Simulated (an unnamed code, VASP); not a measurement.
# Cu3N in two plane-wave programs, part 2 of 2

One calculation is typed for both programs; each brings its own data sets. How far apart do they land? The cell is taken from a series of runs on this material, whose earlier steps may have relaxed, scaled, displaced or heated it; both programs get it as it stands.

VASP 6.6.1 and the unnamed code.

So far: The structure; VASP: relaxation of cell and atoms, PBE.

### Step 3. The unnamed code: relaxation of cell and atoms, PBE

Level of this step: the unnamed code beside VASP: Kohn-Sham DFT, plane waves, PBE (unnamed code).

The unnamed code runs on its default PAW (the set named soft_2) files.

The same cell, functional, mesh and smearing now go to the unnamed code, which takes its cutoff from its data sets.

Input file input.yaml:

```yaml
crystal:
  lattice:
    - [3.8272904701, 0.0, 0.0]
    - [0.0, 3.8272904701, 0.0]
    - [0.0, 0.0, 3.8272904701]
  atoms:
    - { symbol: Cu, position: [0.5, 0.0, 0.0] }
    - { symbol: Cu, position: [0.0, 0.5, 0.0] }
    - { symbol: Cu, position: [0.0, 0.0, 0.5] }
    - { symbol: "N", position: [0.0, 0.0, 0.0] }
kpoints:
  mp_grid: { grid: [10, 10, 10] }
hamiltonian:
  xc: pbe
scf:
  occupations: { method: gaussian, width: 0.01 }
output:
  forces: true
  stress: true
  eigenvalues: true
relax:
  adjacent_minimum: "off"
  f_tol: 0.001
  max_steps: 60
  cell: { stress_tol: 0.01 }
```

On the command line:

```bash
dft run input.yaml --threads 2 --pin off --max-ram 5120MiB --backend cpu --events-out ev --progress --plain --runs-dir out
```

Numbers of over 12 decimals in the logs are rounded to 6 here.

Output:

```text
Engine: dft, aarch64-unknown-linux-gnu
Pseudopotentials: kind: paw
Pseudopotential: Cu, paw, valence charge 19, recommended cutoff 420 eV (normal), Cu.paw
Pseudopotential: N, paw, valence charge 5, recommended cutoff 420 eV (normal), N.paw
Functional definition: PBE
  parameter kappa = 0.804
  parameter beta = 0.066725
  exchange = pbe_x(kappa = kappa, mu = beta*pi^2/3)
  correlation = pbe_c(beta = beta)
Crystal: 4 atoms, lattice volume = 56.063 Å³
Basis set: ecut = 420 eV, 1045 PW (Γ), exchange–correlation on 54×54×54 points (8 copies of the dense FFT grid, shifted against one another)
Bands: 38, of which v1, the nominal top of the filled ones, is band 31 counted from 1 (30 counted from 0)
Symmetry: 48 space group operations
Space group: Pm-3m (ITA 221), of the structure as read, at distance tolerance 3.8e-5 Å
k-points: 56 of 1000
Non-local potential: Cu, projectors of the file, l = 0: 3, l = 1: 2, l = 2: 3, l = 3: 1
Non-local potential: N, projectors of the file, l = 0: 2, l = 1: 2, l = 2: 1
PAW form: soft (Blöchl's): semilocal exchange-correlation on the pseudo side does not see the compensation charge
PAW one-centre angular grid: Cu, 590 points (default); XC on 64 Gauss nodes
PAW one-centre angular grid: N, 110 points (default); XC on 64 Gauss nodes
Initial density: superposition of atomic densities (neutral atoms: chi_scale 0, normalization atom), corrected by the library's trained network
Initial wavefunctions: pseudopotential atomic-orbital guess
Functional: x = pbe(κ = 0.804, μ = 0.219515), c = pbe(β = 0.066725)
SCF iter   1: F=—  HF=-20258.334615 eV  |F-HF|=—  |Δ(HF+E_count)|=         —  Δρ=3.18e-3  dr2=2.66e-3  ethr=1.77e-3  ⟨swp⟩=5.3  Hψ=7356  notcnv=0
preconditioner: auto → Resta (q_TF=auto, 2.774 Å⁻¹)  ε∞=11.1  [insulator: Δε(μ)=0.233 eV  Ē_g=9.603 eV  σ=0.010 eV  W_gap=1.00  n_scr=18 (ndim 8)  ℏωp=30.6 eV  f_vac=0.130  D(μ)=0.00/eV (n_scr^D=0)  ε∞_Penn≈11.1]
SCF iter   2: F=—  HF=-20258.334914 eV  |F-HF|=—  |Δ(HF+E_count)|=   2.99e-4  Δρ=1.68e-3  dr2=5.80e-4  ethr=4.30e-6  ⟨swp⟩=2.3  Hψ=4392  notcnv=0  defer=113
SCF iter   3: F=—  HF=-20258.334850 eV  |F-HF|=—  |Δ(HF+E_count)|=   6.39e-5  Δρ=1.12e-3  dr2=3.81e-4  ethr=9.36e-7  ⟨swp⟩=2.0  Hψ=3874  notcnv=0  defer=113
SCF iter   4: F=—  HF=-20258.334846 eV  |F-HF|=—  |Δ(HF+E_count)|=   4.32e-6  Δρ=3.55e-4  dr2=3.47e-5  ethr=6.15e-7  ⟨swp⟩=2.2  Hψ=2712  notcnv=0  defer=113
SCF iter   5: F=—  HF=-20258.334818 eV  |F-HF|=—  |Δ(HF+E_count)|=   2.77e-5  Δρ=1.43e-4  dr2=8.23e-6  ethr=5.60e-8  ⟨swp⟩=2.0  Hψ=2911  notcnv=0  defer=113
SCF iter   6: F=—  HF=-20258.334823 eV  |F-HF|=—  |Δ(HF+E_count)|=   4.09e-6  Δρ=2.94e-5  dr2=5.71e-7  ethr=1.33e-8  ⟨swp⟩=2.1  Hψ=2688  notcnv=0  defer=113
SCF iter   7: F=—  HF=-20258.334823 eV  |F-HF|=—  |Δ(HF+E_count)|=   5.36e-7  Δρ=1.58e-5  dr2=1.14e-7  ethr=9.20e-10  ⟨swp⟩=2.0  Hψ=2722  notcnv=0  defer=113
SCF iter   8: F=-20258.334823 eV  HF=-20258.334823 eV  |F-HF|=7.74e-9  |Δ(HF+E_count)|=   1.17e-7  Δρ=2.31e-6  dr2=4.27e-9  ethr=1.61e-10  ⟨swp⟩=7.1  Hψ=8088  notcnv=0
SCF 1 converged in 8 iterations: F = -20258.334823 eV  dr2 = 4.27e-9
  greatest PAW one-centre occupation: 1.000 electrons in one spin orbital (limit 2), on the Cu atom at site 2 (counted from 0), in its partial waves of l = 0
relax step   1: F+E_penalty+E_count = -20258.33482318 eV  Δ(F+E_penalty+E_count) = +0.000e0 eV  max|allowed force component| = 2.346e-28 eV/Å  Δτ_max = 0.0000 Å  P = +0.002 GPa  Ω = 56.063 Å³  (8 SCF iters, dr2 threshold 1.00e-7 eV, accepted)
Initial density: handed on by an earlier stage of this run
Initial wavefunctions: pseudopotential atomic-orbital guess (no wavefunctions were taken with the density)
iter 1 solved again at ethr=3.41e-8 eV; its pass at ethr=3.10e-3 eV (dr2=2.12e-5 eV) is discarded
SCF iter   1: F=—  HF=-20258.334866 eV  |F-HF|=—  |Δ(HF+E_count)|=         —  Δρ=4.90e-6  dr2=7.46e-9  ethr=3.41e-8  ⟨swp⟩=3.5  Hψ=13589  notcnv=0
preconditioner: auto → Resta (q_TF=auto, 2.774 Å⁻¹)  ε∞=11.2  [insulator: Δε(μ)=0.223 eV  Ē_g=9.590 eV  σ=0.010 eV  W_gap=1.00  n_scr=18 (ndim 8)  ℏωp=30.6 eV  f_vac=0.129  D(μ)=0.00/eV (n_scr^D=0)  ε∞_Penn≈11.2]
SCF iter   2: F=—  HF=-20258.334823 eV  |F-HF|=—  |Δ(HF+E_count)|=   4.32e-5  Δρ=3.35e-6  dr2=4.61e-9  ethr=1.20e-11  ⟨swp⟩=3.0  Hψ=5332  notcnv=0
SCF iter   3: F=—  HF=-20258.334823 eV  |F-HF|=—  |Δ(HF+E_count)|=   1.80e-9  Δρ=1.86e-6  dr2=2.13e-9  ethr=7.44e-12  ⟨swp⟩=1.7  Hψ=2312  notcnv=0
SCF iter   4: F=—  HF=-20258.334823 eV  |F-HF|=—  |Δ(HF+E_count)|=   3.86e-9  Δρ=2.71e-6  dr2=2.61e-9  ethr=3.43e-12  ⟨swp⟩=2.0  Hψ=3178  notcnv=0
SCF iter   5: F=—  HF=-20258.334823 eV  |F-HF|=—  |Δ(HF+E_count)|=  2.66e-10  Δρ=1.50e-6  dr2=6.38e-10  ethr=3.43e-12  ⟨swp⟩=2.0  Hψ=3096  notcnv=0
SCF iter   6: F=—  HF=-20258.334823 eV  |F-HF|=—  |Δ(HF+E_count)|=  7.64e-11  Δρ=8.94e-7  dr2=2.50e-10  ethr=1.03e-12  ⟨swp⟩=1.0  Hψ=2128  notcnv=0
SCF iter   7: F=—  HF=-20258.334823 eV  |F-HF|=—  |Δ(HF+E_count)|=  4.37e-11  Δρ=1.21e-7  dr2=3.38e-12  ethr=1.00e-12  ⟨swp⟩=2.0  Hψ=2197  notcnv=0
SCF iter   8: F=—  HF=-20258.334823 eV  |F-HF|=—  |Δ(HF+E_count)|=    0.00e0  Δρ=9.09e-8  dr2=1.70e-12  ethr=1.00e-12  ⟨swp⟩=4.9  Hψ=8209  notcnv=0
SCF iter   9: F=-20258.334823 eV  HF=-20258.334823 eV  |F-HF|=7.28e-12  |Δ(HF+E_count)|=  3.64e-12  Δρ=1.50e-8  dr2=5.39e-14  ethr=1.00e-12  ⟨swp⟩=4.0  Hψ=7223  notcnv=0
SCF 2 converged in 9 iterations: F = -20258.334823 eV  dr2 = 5.39e-14
relax step   2: F+E_penalty+E_count = -20258.33482318 eV  Δ(F+E_penalty+E_count) = -1.586e-9 eV  max|allowed force component| = 2.490e-28 eV/Å  Δτ_max = 0.0000 Å  P = +0.002 GPa  Ω = 56.063 Å³  stress off target by 1.80e-3 GPa  SCF on the basis re-selected at this cell (its energy is not comparable with the rows above)  (9 SCF iters)
basis re-selected at this cell: Δ(F+E_penalty+E_count) = -1.586e-9 eV, ΔP = -0.000 GPa vs the last step (what re-selecting the basis moved, of the pressure what is left beyond the Pulay correction that the steps carried, after the strain that the cell walked since its last selection, with what the two solves' SCF thresholds leave and, on support functions, any second-order correction that the steps lacked; it is no m [...]
SCF converged after 9 iterations
Free energy (F): -20258.334823 eV
Harris-Foulkes:  -20258.334823 eV  (|F-HF|=7.28e-12)
Internal energy: -20258.334823 eV  (E = F + TS)
E sigma→0 (E₀):  -20258.334823 eV
Fermi energy:    11.110754 eV
--- Per-component energies (eV) ---
  E_band       = -1397.882328
  E_kinetic    = 1027.265153
  E_local      = -15500.956028  (includes V_loc(G=0)·N_el)
  E_nonlocal   = 1226.326681
  E_hartree    = 6828.222711
  E_xc         = -324.910752
  E_vxc        = -417.945184  (∫ρ·V_xc dr)
  E_paw        = -5123.940553  (= ΣΔE_a)
  E_vpaw       = -1389.019291  (= ΣTr[D̂ρ^β])
  E_aug_tail   = 0.000945  (compensation charges beyond the density's cutoff)
  E_ewald      = -8390.342981
  E_smearing   = -0.000000  (= −TS)
  E_closure    = -0.000000  (closes the sum)
  Σ components = -20258.334823   (vs F -20258.334823, Δ=0.00e0)
--- Forces (eV/Å), atoms counted from 1 ---
  atom   1  Cu    -0.00000000     0.00000000     0.00000000
  atom   2  Cu    -0.00000000     0.00000000     0.00000000
  atom   3  Cu    -0.00000000     0.00000000     0.00000000
  atom   4  N      0.00000000     0.00000000     0.00000000
  max |Σ_I F_I| component: 6.34e-28 eV/Å
--- Stress (GPa, compression-positive) ---
        0.001804       0.000000       0.000000
        0.000000       0.001804       0.000000
        0.000000       0.000000       0.001804
  P = ⅓ Tr σ = 0.0018 GPa (0.018 kbar)
--- Band table (eV; the first three rows and the last of 56) ---
  k-point 0: bands = [... 27 lower, 9.2193, 9.2193, 9.2193, 9.2675, 11.9685, 16.2129, 16.2129, 17.5522, ... 3 higher]
  k-point 1: bands = [... 27 lower, 9.2194, 9.2430, 9.2465, 9.2465, 12.0851, 15.7111, 16.2724, 17.5998, ... 3 higher]
  k-point 2: bands = [... 27 lower, 9.1714, 9.2195, 9.3284, 9.3284, 12.3455, 14.9927, 16.4564, 17.7318, ... 3 higher]
  k-point 55: bands = [... 27 lower, 9.1822, 10.9992, 10.9992, 10.9992, 11.8235, 11.8235, 11.8235, 17.1472, ... 3 higher]
--- Relaxed structure (1 steps of the walk, 1 accepted, 1 SCFs on fresh bases) ---
  F+E_penalty+E_count = -20258.33482318 eV   max|allowed force component| = 2.490e-28 eV/Å   (the final SCF, on the basis selected at the relaxed cell)
  cell:  # Å, volume = 56.0627 Å³
    - [3.8272904701, 0.0, 0.0]
    - [0.0, 3.8272904701, 0.0]
    - [0.0, 0.0, 3.8272904701]
  atoms:
    - { symbol: Cu, position: [0.500000, 0.0, 0.0] }
    - { symbol: Cu, position: [0.0, 0.500000, 0.0] }
    - { symbol: Cu, position: [0.0, 0.0, 0.500000] }
    - { symbol: N, position: [0.0, 0.0, 0.0] }
```

Run time: 8.4 s. Hardware: 2 threads of Arm Neoverse V2, shared host.

### Step 4. Comparison

Known differences besides the potentials themselves: the data sets hold 62 valence electrons in the unnamed code (on its default PAW (the set named soft_2) files) and 38 in VASP; the cutoff is 420 eV in the unnamed code and 600 eV in VASP; the unnamed code adds a Pulay correction to the stress that steers its cell, VASP none. Total energies have different zeros and are not compared.

The two programs side by side:

| quantity | unnamed code | VASP | difference |
| --- | --- | --- | --- |
| volume (Å³) | 56.06 | 56.33 | -0.47 % |
| edge a after relaxation, in the typed setting (Å) | 3.827 | 3.833 | -0.16 % |

### Step 5. Summary of results

| Quantity | Value |
| --- | --- |
| difference in volume (relaxation of cell and atoms, PBE) | -0.47 % |

The difference in volume is -0.47 % (relaxation of cell and atoms, PBE), within the 1.2 % picked in this series as the mark of a large difference, as far as the stopping tolerances let one tell. The data sets hold unlike numbers of valence electrons (62 in the unnamed code and 38 in VASP), so part of the differences may come from the potentials. 1 further pair of this series is not shown here. How closely two codes agree says nothing of how well the functional describes the real material.

[Lines on the potential files, build, host, timing and source positions are cut from VASP's logs without a mark.]

[Logs are printed without paths, hosts, clocks, repeated set-up lines and the standing remarks that a program may print on its own settings, such as how far it seeks lower states.]

[Hosts, paths, dates, database ids (printed as entryN), source tags and the programs' standing remarks are cut or masked in the printed files.]

[VASP runs that did not converge can be left out without a line of their own.]
